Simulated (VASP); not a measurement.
# RbLuO2 (R-3m) in VASP: single point with r2SCAN

Aim: the single point of RbLuO2 with r2SCAN.

Program: VASP 6.6.1. These are calculated values, not measurements. Logs are shortened: lines on timing, memory, paths and dates and some standing lists are left out, and cuts for length are marked.

## (1) The cell of the first run

It takes space group R-3m (No. 166, trigonal). Conventional cell: a = 3.393 Å, b = 3.393 Å, c = 19.111 Å, α = 90.00°, β = 90.00°, γ = 120.00°. Within 3.8 Å of Rb (site symmetry -3m) lie 6 O at 2.88 Å and 6 Rb at 3.39 Å and 6 Lu at 3.74 Å. Lu (site symmetry -3m) has 6 O at 2.24 Å within 3.0 Å. Within 3.0 Å of O (site symmetry 3m) lie 3 Lu at 2.24 Å and 3 Rb at 2.88 Å and 3 O at 2.91 Å.

## (2) Single point, r2SCAN

Contents of POSCAR:

```
RbLuO2
1.0
    3.3930380000      0.0000000000      0.0000000000
   -1.6965190000      2.9384610000      0.0000000000
    0.0000000000     -1.9589710000      6.3702600000
Rb Lu O
1 1 2
Direct
    0.0000000000      0.0000000000      0.0000000000
    0.5000000000      0.0000000000      0.5000000000
    0.2230000000      0.4460000000      0.6690000000
    0.7770000000      0.5540000000      0.3310000000
```

Contents of INCAR.step1:

```
SYSTEM = RbLuO2
PREC     = Accurate       ! precision mode
ENCUT    = 520            ! plane-wave cutoff, eV
ISMEAR   = -1             ! smearing method
SIGMA    = 0.1            ! smearing width, eV
LREAL    = .False.        ! projectors in reciprocal space
LASPH    = .True.         ! aspherical terms in the spheres
NELM     = 80             ! most SCF steps
NBANDS   = 31             ! bands
GGA      = PE             ! functional
ALGO     = Normal         ! electronic algorithm
EDIFF    = 1E-4           ! SCF threshold, eV
LWAVE    = .True.         ! write WAVECAR
LCHARG   = .False.        ! write CHGCAR
```

Contents of INCAR.step2:

```
SYSTEM = RbLuO2
PREC     = Accurate       ! precision mode
ENCUT    = 520            ! plane-wave cutoff, eV
EDIFF    = 1E-6           ! SCF threshold, eV
ISMEAR   = -1             ! smearing method
SIGMA    = 0.1            ! smearing width, eV
LREAL    = .False.        ! projectors in reciprocal space
LASPH    = .True.         ! aspherical terms in the spheres
NELM     = 80             ! most SCF steps
ALGO     = Normal         ! electronic algorithm
ISIF     = 2              ! what is computed and relaxed
LWAVE    = .False.        ! write WAVECAR
LCHARG   = .False.        ! write CHGCAR
METAGGA  = R2SCAN         ! meta-GGA
LMIXTAU  = .True.       
NBANDS   = 31             ! bands
ISTART   = 1
```

Contents of KPOINTS:

```
regular mesh
0
Gamma
  9 9 9
  0 0 0
```

Potentials or basis: VASP PAW PBE potentials, release 64 (Rb_sv, Lu, O).

Launch:

```bash
$ cat potpaw_PBE.64/Rb_sv/POTCAR potpaw_PBE.64/Lu/POTCAR potpaw_PBE.64/O/POTCAR > POTCAR
$ cp INCAR.step1 INCAR
$ mpirun -np 1 vasp_std > vasp.out
$ cp INCAR.step2 INCAR
$ mpirun -np 1 vasp_std > vasp.out
```

OUTCAR:

```text
SYSTEM = RbLuO2
   PREC = Accurate
   ENCUT = 520
   EDIFF = 1E-6
   ISMEAR = -1
   LREAL = .False.
   LASPH = .True.
   NELM = 80
   ISIF = 2
   METAGGA = R2SCAN
   ISTART = 1

 ion  position               nearest neighbor table
   1  0.000  0.000  0.000-   4 2.88   4 2.88   3 2.88   3 2.88   3 2.88   4 2.88   2 3.74   2 3.74
                             2 3.74   2 3.74   2 3.74   2 3.74
   2  0.500  0.000  0.500-   3 2.24   3 2.24   4 2.24   4 2.24   3 2.24   4 2.24   1 3.74   1 3.74
                             1 3.74   1 3.74   1 3.74   1 3.74
   3  0.223  0.446  0.669-   2 2.24   2 2.24   2 2.24   1 2.88   1 2.88   1 2.88
   4  0.777  0.554  0.331-   2 2.24   2 2.24   2 2.24   1 2.88   1 2.88   1 2.88

  LATTYP: Found a trigonal (rhomboedric) cell.
 ALAT       =     6.6646665218
 COS(alpha) =     0.8704040532

  Lattice vectors:

 A1 = (   0.0000000000,  -1.9589710000,   6.3702600000)
 A2 = (   1.6965190000,   0.9794900000,   6.3702600000)
 A3 = (  -1.6965190000,   0.9794900000,   6.3702600000)

Analysis of symmetry for initial positions (statically):
=====================================================================
 Subroutine PRICEL returns:
 Original cell was already a primitive cell.

 Routine SETGRP: Setting up the symmetry group for a
 trigonal (rhombohedral) supercell.

 Subroutine GETGRP returns: Found 12 space group operations
 (whereof 12 operations were pure point group operations)
 out of a pool of 12 trial point group operations.

The static configuration has the point symmetry D_3d.

Analysis of symmetry for dynamics (positions and initial velocities):
=====================================================================
 Subroutine PRICEL returns:
 Original cell was already a primitive cell.

 Routine SETGRP: Setting up the symmetry group for a
 trigonal (rhombohedral) supercell.

 Subroutine GETGRP returns: Found 12 space group operations
 (whereof 12 operations were pure point group operations)
 out of a pool of 12 trial point group operations.

The dynamic configuration has the point symmetry D_3d.

 Subroutine INISYM returns: Found 12 space group operations
 (whereof 12 operations are pure point group operations),
 and found     1 'primitive' translations

----------------------------------------------------------------------------------------

                                     Primitive cell

  volume of cell :      63.5135

  direct lattice vectors                    reciprocal lattice vectors
     3.393038000  0.000000000  0.000000000     0.294721132  0.170157099  0.052326408
    -1.696519000  2.938461000  0.000000000     0.000000000  0.340314198  0.104652816
     0.000000000 -1.958971000  6.370260000     0.000000000  0.000000000  0.156979464

  length of vectors
     3.393038000  3.393041374  6.664666522     0.344313864  0.356042084  0.156979464

  position of ions in fractional coordinates (direct lattice)
     0.000000000  0.000000000  0.000000000
     0.500000000  1.000000000  0.500000000
     0.223000000  0.446000000  0.669000000
     0.777000000  0.554000000  0.331000000

  ion indices of the primitive-cell ions
   primitive index   ion index
                 1           1
                 2           2
                 3           3
                 4           4

----------------------------------------------------------------------------------------

 KPOINTS: regular mesh

Automatic generation of k-mesh.
 Grid dimensions read from file:
 generate k-points for:    9    9    9

 Generating k-lattice:

  Cartesian coordinates                     Fractional coordinates (reciprocal lattice)
     0.032746792  0.018906344  0.005814045     0.111111111  0.000000000  0.000000000
     0.000000000  0.037812689  0.011628091     0.000000000  0.111111111  0.000000000
     0.000000000  0.000000000  0.017442163     0.000000000  0.000000000  0.111111111

  Length of vectors
     0.038257096  0.039560232  0.017442163

  Shift w.r.t. Gamma in fractional coordinates (k-lattice)
     0.000000000  0.000000000  0.000000000

 Subroutine IBZKPT returns following result:
 ===========================================

 Found     85 irreducible k-points:

 Following reciprocal coordinates:
            Coordinates               Weight
  0.000000  0.000000  0.000000      1.000000
  0.111111 -0.000000  0.000000      6.000000
  0.222222 -0.000000  0.000000      6.000000
  0.333333  0.000000  0.000000      6.000000
  0.444444 -0.000000  0.000000      6.000000
  0.000000  0.111111  0.000000      6.000000
[... 16 lines left out ...]
  0.333333  0.333333  0.000000      6.000000
  0.000000  0.444444  0.000000      6.000000
 [... further k-points ...]
   k-points           NKPTS =     85   k-points in BZ     NKDIM =     85   number of bands    NBANDS=     31
   number of dos      NEDOS =    301   number of ions     NIONS =      4
   total plane-waves  NPLWV =  39200
   dimension x,y,z NGX =    28 NGY =   28 NGZ =   50
   dimension x,y,z NGXF=    56 NGYF=   56 NGZF=  100
   ions per type =               1   1   2
   NGX,Y,Z   is equivalent  to a cutoff of  13.72, 13.72, 12.47 a.u.
   NGXF,Y,Z  is equivalent  to a cutoff of  27.44, 27.44, 24.94 a.u.
 SYSTEM =  RbLuO2
   PREC   = accura    normal or accurate (medium, high low for compatibility)
   ISTART =      1    job   : 0-new  1-cont  2-samecut
   ICHARG =      0    charge: 1-file 2-atom 10-const
   ISPIN  =      1    spin polarized calculation?
   LNONCOLLINEAR =      F non collinear calculations
   LSORBIT =      F    spin-orbit coupling
   LASPH  =      T    aspherical Exc in radial PAW
   ENCUT  =  520.0 eV  38.22 Ry    6.18 a.u.   6.31  6.31 12.39*2*pi/ulx,y,z
   NELM   =     80;   NELMIN=  2; NELMDL=  0     # of ELM steps
   EDIFF  = 0.1E-05   stopping-criterion for ELM
   LREAL  =      F    real-space projection
   EDIFFG = 0.1E-04   stopping-criterion for IOM
   NSW    =      0    number of steps for IOM
   IBRION =     -1    ionic relax: 0-MD 1-quasi-New 2-CG
   NFREE  =      0    steps in history (QN), initial steepest desc. (CG)
   ISIF   =      2    stress and relaxation
   ISYM   =      2    0-nonsym 1-usesym 2-fastsym
   POTIM  = 0.5000    time-step for ionic-motion
   TEBEG  =    0.0;   TEEND  =   0.0 temperature during run
   PSTRESS=    0.0 pullay stress
   NELECT =      46.0000    total number of electrons
   NUPDOWN=      -1.0000    fix difference up-down
   EMIN   =  10.00;   EMAX   =-10.00  energy-range for DOS
   EFERMI =   0.00;   METHOD = LEGACY
   ISMEAR =    -1;   SIGMA  =   0.10  broadening in eV -4-tet -1-fermi 0-gaus
   EFERMI_NEDOS =   21; number of points for ismear=-14 and -15
   IALGO  =     38    algorithm
   IMIX   =      4    mixing-type and parameters
     AMIX     =   0.40;   BMIX     =  1.00
     AMIX_MAG =   1.60;   BMIX_MAG =  1.00
  volume/ion in A,a.u.               =      15.88       107.15
  Fermi-wavevector in a.u.,A,eV,Ry     =   1.470186  2.778248 29.408255  2.161446
  Thomas-Fermi vector in A             =   2.585473
   LORBIT       =      0    0 simple, 1 ext, 2 COOP (PROOUT), +10 PAW based schemes
   METAGGA = R2SCAN    functional components
   LHFCALC =     F    Hartree Fock is set to
   AEXX    =    0.0000 exact exchange contribution
   IVDW    =     0    specifies the selected vdW correction
   LEPSILON=     F    determine dielectric tensor
   LRPA    =     F    only Hartree local field effects (RPA)
 non-spin polarized calculation
  energy-cutoff  :      520.00
  volume of cell :       63.51
 maximum number of plane-waves:      1723
 NGX is ok and might be reduce to    28
   NGX = 13   NGY = 13   NGZ = 25

 number of electron      46.0000015 magnetization

 Free energy of the ion-electron system (eV)
  ---------------------------------------------------
  ext. energy  EPLUGINS =         0.00000000
  ---------------------------------------------------
  free energy    TOTEN  =       -75.70443225 eV

  energy without entropy =      -75.70443225  energy(sigma->0) =      -75.70443225

 E-fermi :   3.3273     XC(G=0): -11.3364

 val. band max:        1.3888996310   @ k =   0.0000   0.0000   0.0000
 cond. band min:       5.1084548997   @ k =   0.0000   0.4444   0.1111
 fundamental gap:      3.7195552687
 Fermi energy:         3.3272910917

 k-point     1 :       0.0000    0.0000    0.0000
  band No.  band energies     occupation
      1     -53.2447      2.00000
      2     -25.8190      2.00000
      3     -23.7478      2.00000
      4     -23.0862      2.00000
      5     -23.0860      2.00000
      6     -16.0709      2.00000
[... 23 lines left out ...]
     30      10.2177      0.00000
     31      10.5313      0.00000

 k-point     2 :       0.1111   -0.0000    0.0000
  band No.  band energies     occupation
      1     -53.2410      2.00000
      2     -25.7816      2.00000
      3     -23.7196      2.00000
      4     -23.1966      2.00000
      5     -23.1023      2.00000
      6     -15.9275      2.00000
[... 23 lines left out ...]
     30      10.5823      0.00000
     31      11.0989      0.00000

 k-point     3 :       0.2222   -0.0000    0.0000
  band No.  band energies     occupation
      1     -53.2315      2.00000
      2     -25.6845      2.00000
      3     -23.6524      2.00000
      4     -23.4530      2.00000
      5     -23.1432      2.00000
      6     -15.6161      2.00000
[... 23 lines left out ...]
     30      10.6923      0.00000
     31      11.6673      0.00000

 k-point     4 :       0.3333    0.0000    0.0000
  band No.  band energies     occupation
      1     -53.2208      2.00000
      2     -25.5703      2.00000
      3     -23.7516      2.00000
      4     -23.5408      2.00000
      5     -23.1893      2.00000
      6     -15.5940      2.00000
[... 23 lines left out ...]
     30      11.0995      0.00000
     31      12.2275      0.00000

 k-point     5 :       0.4444   -0.0000    0.0000
  band No.  band energies     occupation
      1     -53.2138      2.00000
      2     -25.4933      2.00000
      3     -23.9131      2.00000
      4     -23.4879      2.00000
      5     -23.2191      2.00000
      6     -15.7233      2.00000
[... 23 lines left out ...]
     30      12.0219      0.00000
     31      12.3921      0.00000
[... 542 lines left out ...]
     30      11.4842      0.00000
     31      12.4998      0.00000

 k-point    22 :       0.2222    0.3333    0.0000
  band No.  band energies     occupation
      1     -53.2107      2.00000
      2     -25.4576      2.00000
      3     -23.7911      2.00000
      4     -23.4900      2.00000
      5     -23.4364      2.00000
      6     -15.4063      2.00000
[... 23 lines left out ...]
     30      11.4551      0.00000
     31      12.2483      0.00000

 k-point    23 :       0.3333    0.3333    0.0000
  band No.  band energies     occupation
      1     -53.2088      2.00000
      2     -25.4370      2.00000
      3     -23.6508      2.00000
      4     -23.6499      2.00000
      5     -23.4641      2.00000
      6     -15.2081      2.00000
[... 23 lines left out ...]
     30      11.2451      0.00000
     31      12.3351      0.00000

 k-point    24 :       0.0000    0.4444    0.0000
  band No.  band energies     occupation
      1     -53.2138      2.00000
      2     -25.4911      2.00000
      3     -23.9155      2.00000
      4     -23.4894      2.00000
      5     -23.2194      2.00000
      6     -15.6794      2.00000
[... 23 lines left out ...]
     30      12.6410      0.00000
     31      12.7329      0.00000

 [... further k-points ...]
[... 5 lines left out ...]
  --------------------------------------------------------------------------------------
  -------------------------------------------------------------------------------------
  Total        1.5832297      1.5832339      2.2355141      0.0000000      0.0000011      0.0000000
  in kB       39.9382192     39.9383251     56.3926093      0.0000000      0.0000266      0.0000000
  external PRESSURE =      45.4230512 kB  Pullay stress =       0.0000000 kB

 VOLUME and BASIS-vectors are now :
 -----------------------------------------------------------------------------
  energy-cutoff  :      520.00
  volume of cell :       63.51
      direct lattice vectors                 reciprocal lattice vectors
     3.393038000  0.000000000  0.000000000     0.294721132  0.170157099  0.052326408
    -1.696519000  2.938461000  0.000000000     0.000000000  0.340314198  0.104652816
     0.000000000 -1.958971000  6.370260000     0.000000000  0.000000000  0.156979464

 POSITION                                       TOTAL-FORCE (eV/Angst)
 -----------------------------------------------------------------------------------
      0.00000      0.00000      0.00000         0.000000      0.000000      0.000000
      1.69652     -0.97949      3.18513         0.000000      0.000000      0.000000
      0.00000      0.00000      4.26170        -0.000000      0.000000      0.727430
      1.69652      0.97949      2.10856         0.000000     -0.000000     -0.727430
 -----------------------------------------------------------------------------------
    total drift:                                0.000000     -0.000000      0.000000

  FREE ENERGIE OF THE ION-ELECTRON SYSTEM (eV)
  ---------------------------------------------------
  free  energy   TOTEN  =       -75.7044322512 eV

  energy  without entropy=      -75.7044322480  energy(sigma->0) =      -75.70443225
```

Run time: 12 min. Hardware: 1 thread of Intel Xeon Platinum 8259CL at 2.50GHz (Skylake/Cascade Lake), shared host; peak memory 0.33 GiB.

What came out:

```
Free energy            : -75.7044 eV
Pressure               : 4.5 GPa
Largest force          : 0.727 eV/Å
Band gap on the k mesh : 3.72 eV (least direct gap 4.01 eV)
```

Forces in eV/Å, atoms in the order of the input:
```
Rb   0.000  0.000  0.000
Lu   0.000  0.000  0.000
O    0.000  0.000  0.727
O    0.000  0.000 -0.727
```

Levels at points of the mesh, in eV from the valence-band top:
| k point | band 19 | band 20 | band 21 | band 22 | band 23 | band 24 | band 25 | band 26 | band 27 | band 28 |
| --- | --- | --- | --- | --- | --- | --- | --- | --- | --- | --- |
| (0.00, 0.00, 0.00) | -1.65 | -1.53 | -0.09 | 0.00 | 0.00 | 4.05 | 5.57 | 6.82 | 6.82 | 8.48 |

Caveat: the cell stands under pressure; the PAW data sets were made with another functional, which shifts forces and pressure a little; spin-orbit coupling is left out, which moves the levels of the heavy elements.
